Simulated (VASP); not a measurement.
# GaS in VASP: single point with PBE

Aim: the single point of GaS with PBE.

Everything below comes from runs of VASP 6.6.1. Logs are shortened: lines on timing, memory, paths and dates and some standing lists are left out, and cuts for length are marked.

## 1. The cell of the first run

The cell holds a slab with vacuum, 12 atoms: a = 3.592 Å, b = 3.592 Å, c = 63.400 Å, α = 90.00°, β = 90.00°, γ = 120.00°.

## 2. Single point, PBE

The input, INCAR:

```
SYSTEM = GaS
PREC     = Accurate       ! precision mode
ENCUT    = 520            ! plane-wave cutoff, eV
EDIFF    = 1E-6           ! SCF threshold, eV
ISMEAR   = 0              ! smearing method
SIGMA    = 0.01           ! smearing width, eV
LREAL    = .FALSE.        ! projectors in reciprocal space
LASPH    = .TRUE.         ! aspherical terms in the spheres
NELM     = 80             ! most SCF steps
ALGO     = Normal         ! electronic algorithm
ISIF     = 2              ! what is computed and relaxed
LWAVE    = .FALSE.        ! write WAVECAR
LCHARG   = .FALSE.        ! write CHGCAR
LDIPOL   = .TRUE.       
IDIPOL   = 3            
DIPOL    = 0.5 0.5 0.500
GGA      = PE             ! functional
NBANDS   = 69             ! bands
LUSENCCL = .FALSE.
```

The input, KPOINTS:

```
regular mesh
0
G
  6 6 1
  0 0 0
```

The input, POSCAR:

```
GaS
1.0
    3.5921861851      0.0000000000      0.0000000000
   -1.7960930925      3.1109244914      0.0000000000
    0.0000000000      0.0000000000     63.4000000000
S Ga
6 6
Direct
    0.6666666667      0.3333333333      0.3415515067
    0.6666666667      0.3333333333      0.4145736906
    0.3333333333      0.6666666667      0.4635341985
    0.3333333333      0.6666666667      0.5364658015
    0.6666666667      0.3333333333      0.5854263094
    0.6666666667      0.3333333333      0.6584484933
    0.3333333333      0.6666666667      0.3587765045
    0.3333333333      0.6666666667      0.3974108252
    0.6666666667      0.3333333333      0.4806907376
    0.6666666667      0.3333333333      0.5193092624
    0.3333333333      0.6666666667      0.6025891748
    0.3333333333      0.6666666667      0.6412234955
```

Potentials or basis: VASP PAW PBE potentials, release 64 (S, Ga_d).

The run is started by

```sh
$ cat potpaw_PBE.64/S/POTCAR potpaw_PBE.64/Ga_d/POTCAR > POTCAR
$ mpirun -np 1 vasp_std > vasp.out
```

OUTCAR:

```text
SYSTEM = GaS
   PREC = Accurate
   ENCUT = 520
   EDIFF = 1E-6
   ISMEAR = 0
   LREAL = .FALSE.
   LASPH = .TRUE.
   NELM = 80
   ISIF = 2
   GGA = PE

 ion  position               nearest neighbor table
   1  0.667  0.333  0.342-   7 2.34   7 2.34   7 2.34
   2  0.667  0.333  0.415-   8 2.34   8 2.34   8 2.34
   3  0.333  0.667  0.464-   9 2.34   9 2.34   9 2.34
   4  0.333  0.667  0.536-  10 2.34  10 2.34  10 2.34
   5  0.667  0.333  0.585-  11 2.34  11 2.34  11 2.34
   6  0.667  0.333  0.658-  12 2.34  12 2.34  12 2.34
   7  0.333  0.667  0.359-   1 2.34   1 2.34   1 2.34   8 2.45
   8  0.333  0.667  0.397-   2 2.34   2 2.34   2 2.34   7 2.45
   9  0.667  0.333  0.481-   3 2.34   3 2.34   3 2.34  10 2.45
  10  0.667  0.333  0.519-   4 2.34   4 2.34   4 2.34   9 2.45
  11  0.333  0.667  0.603-   5 2.34   5 2.34   5 2.34  12 2.45
  12  0.333  0.667  0.641-   6 2.34   6 2.34   6 2.34  11 2.45

  LATTYP: Found a hexagonal cell.
 ALAT       =     3.5921861851
 C/A-ratio  =    17.6494192486

  Lattice vectors:

 A1 = (   3.5921861851,   0.0000000000,   0.0000000000)
 A2 = (  -1.7960930925,   3.1109244914,   0.0000000000)
 A3 = (   0.0000000000,   0.0000000000,  63.4000000000)

Analysis of symmetry for initial positions (statically):
=====================================================================
 Subroutine PRICEL returns:
 Original cell was already a primitive cell.

 Routine SETGRP: Setting up the symmetry group for a
 hexagonal supercell.

 Subroutine GETGRP returns: Found 12 space group operations
 (whereof 12 operations were pure point group operations)
 out of a pool of 24 trial point group operations.

The static configuration has the point symmetry D_3h.

Analysis of symmetry for dynamics (positions and initial velocities):
=====================================================================
 Subroutine PRICEL returns:
 Original cell was already a primitive cell.

 Routine SETGRP: Setting up the symmetry group for a
 hexagonal supercell.

 Subroutine GETGRP returns: Found 12 space group operations
 (whereof 12 operations were pure point group operations)
 out of a pool of 24 trial point group operations.

The dynamic configuration has the point symmetry D_3h.

[... 113 lines left out ...]
   EMIN   =  10.00;   EMAX   =-10.00  energy-range for DOS
   EFERMI =   0.00;   METHOD = LEGACY
   ISMEAR =     0;   SIGMA  =   0.01  broadening in eV -4-tet -1-fermi 0-gaus
   EFERMI_NEDOS =   21; number of points for ismear=-14 and -15
   IALGO  =     38    algorithm
   IMIX   =      4    mixing-type and parameters
     AMIX     =   0.40;   BMIX     =  1.00
     AMIX_MAG =   1.60;   BMIX_MAG =  1.00
  volume/ion in A,a.u.               =      59.04       398.43
  Fermi-wavevector in a.u.,A,eV,Ry     =   0.890425  1.682659 10.787466  0.792856
  Thomas-Fermi vector in A             =   2.012114
   LORBIT       =      0    0 simple, 1 ext, 2 COOP (PROOUT), +10 PAW based schemes
   GGA     = PE    functional components
   LHFCALC =     F    Hartree Fock is set to
   AEXX    =    0.0000 exact exchange contribution
   IVDW    =     0    specifies the selected vdW correction
   LEPSILON=     F    determine dielectric tensor
   LRPA    =     F    only Hartree local field effects (RPA)
 non-spin polarized calculation
 Gauss-broadening in eV      SIGMA  =   0.01
  energy-cutoff  :      520.00
  volume of cell :      708.50
 maximum number of plane-waves:     19207
 NGX is ok and might be reduce to    28
   NGX = 13   NGY = 13   NGZ =235

 number of electron     114.0000066 magnetization

 dipolmoment           0.000000      0.000000      0.000000 electrons x Angstroem

 Free energy of the ion-electron system (eV)
  ---------------------------------------------------
  ext. energy  EPLUGINS =         0.00000000
  ---------------------------------------------------
  free energy    TOTEN  =       -49.84560291 eV

  energy without entropy =      -49.84560291  energy(sigma->0) =      -49.84560291

 E-fermi :  -2.2281     XC(G=0):  -3.6531

 val. band max:       -2.3258653091   @ k =   0.0000   0.0000   0.0000
 cond. band min:      -0.4334014595   @ k =   0.5000   0.0000   0.0000
 fundamental gap:      1.8924638496
 Fermi energy:        -2.2280789706

 k-point     1 :       0.0000    0.0000    0.0000
  band No.  band energies     occupation
      1     -17.0508      2.00000
      2     -17.0366      2.00000
      3     -17.0365      2.00000
      4     -16.9215      2.00000
      5     -16.9215      2.00000
      6     -16.9098      2.00000
[... 493 lines left out ...]
     68       3.0122      0.00000
     69       3.4622      0.00000

------------------------ aborting loop because EDIFF is reached ----------------------------------------

 vacuum level on the upper side and lower side of the slab       (xc-potential included)        -0.005        -0.005

  FORCE on cell =-STRESS in cart. coord.  units (eV):
  Direction    XX          YY          ZZ          XY          YZ          ZX
  --------------------------------------------------------------------------------------
  -------------------------------------------------------------------------------------
  Total        3.0615527      3.0615527      2.8996142      0.0000000     -0.0000000      0.0000000
  in kB        6.9233256      6.9233256      6.5571216      0.0000000     -0.0000000      0.0000000
  external PRESSURE =       6.8012576 kB  Pullay stress =       0.0000000 kB

 VOLUME and BASIS-vectors are now :
 -----------------------------------------------------------------------------
  energy-cutoff  :      520.00
  volume of cell :      708.50
      direct lattice vectors                 reciprocal lattice vectors
     3.592186185  0.000000000  0.000000000     0.278382007  0.160723927 -0.000000000
    -1.796093093  3.110924491  0.000000000     0.000000000  0.321447853  0.000000000
     0.000000000  0.000000000 63.400000000     0.000000000 -0.000000000  0.015772871

 POSITION                                       TOTAL-FORCE (eV/Angst)
 -----------------------------------------------------------------------------------
      1.79609      1.03697     21.65437        -0.000000     -0.000000     -0.086396
      1.79609      1.03697     26.28397        -0.000000     -0.000000     -0.008998
     -0.00000      2.07395     29.38807        -0.000000     -0.000000      0.005452
     -0.00000      2.07395     34.01193        -0.000000     -0.000000     -0.005452
      1.79609      1.03697     37.11603        -0.000000     -0.000000      0.008998
      1.79609      1.03697     41.74563        -0.000000     -0.000000      0.086396
     -0.00000      2.07395     22.74643        -0.000000      0.000000     -0.061403
     -0.00000      2.07395     25.19585        -0.000000     -0.000000     -0.000867
      1.79609      1.03697     30.47579         0.000000     -0.000000     -0.008300
      1.79609      1.03697     32.92421         0.000000     -0.000000      0.008300
     -0.00000      2.07395     38.20415        -0.000000     -0.000000      0.000867
     -0.00000      2.07395     40.65357        -0.000000     -0.000000      0.061403
 -----------------------------------------------------------------------------------
    total drift:                                0.000007     -0.000004      0.000000

  FREE ENERGIE OF THE ION-ELECTRON SYSTEM (eV)
  ---------------------------------------------------
  free  energy   TOTEN  =       -49.8456029078 eV

  energy  without entropy=      -49.8456029078  energy(sigma->0) =      -49.84560291

 vacuum level on the upper side and lower side of the slab         3.461         3.461
```

OSZICAR:

```text
N       E                     dE             d eps       ncg     rms          rms(c)
DAV:   1     0.103877457485E+04    0.10388E+04   -0.49376E+04  1038   0.167E+03
DAV:   2     0.124807619498E+03   -0.91397E+03   -0.88369E+03  1206   0.403E+02
DAV:   3    -0.351894269459E+02   -0.16000E+03   -0.15498E+03  1292   0.165E+02
DAV:   4    -0.508213237030E+02   -0.15632E+02   -0.15473E+02  1303   0.501E+01
[... 18 lines left out ...]
DAV:  23    -0.498455950185E+02   -0.75681E-05   -0.26346E-07   696   0.332E-03    0.150E-03
DAV:  24    -0.498455978195E+02   -0.28010E-05   -0.11222E-07   617   0.254E-03    0.402E-04
DAV:  25    -0.498456014600E+02   -0.36405E-05   -0.13663E-07   635   0.167E-03    0.124E-03
DAV:  26    -0.498456028470E+02   -0.13870E-05   -0.66582E-08   633   0.444E-03    0.865E-04
DAV:  27    -0.498456029078E+02   -0.60769E-07   -0.24168E-08   591   0.107E-03
   1 F= -.49845603E+02 E0= -.49845603E+02  d E =-.464681E-45
```

Wall time 1.9 min (1 × NVIDIA H100 80GB with 1 thread of AMD EPYC 7R13 (Zen 3), shared host); peak memory 1.8 GiB.

Results:

```yaml
Free_energy: -49.8456 eV
Largest_force: 0.086 eV/Å
Band_gap_on_the_k_mesh: 1.89 eV (least direct gap 1.99 eV)
```

Forces in eV/Å, atoms in the order of the input:
```
S    0.000  0.000 -0.086
S    0.000  0.000 -0.009
S    0.000  0.000  0.005
S    0.000  0.000 -0.005
S    0.000  0.000  0.009
S    0.000  0.000  0.086
Ga   0.000  0.000 -0.061
Ga   0.000  0.000 -0.001
Ga   0.000  0.000 -0.008
Ga   0.000  0.000  0.008
Ga   0.000  0.000  0.001
Ga   0.000  0.000  0.061
```
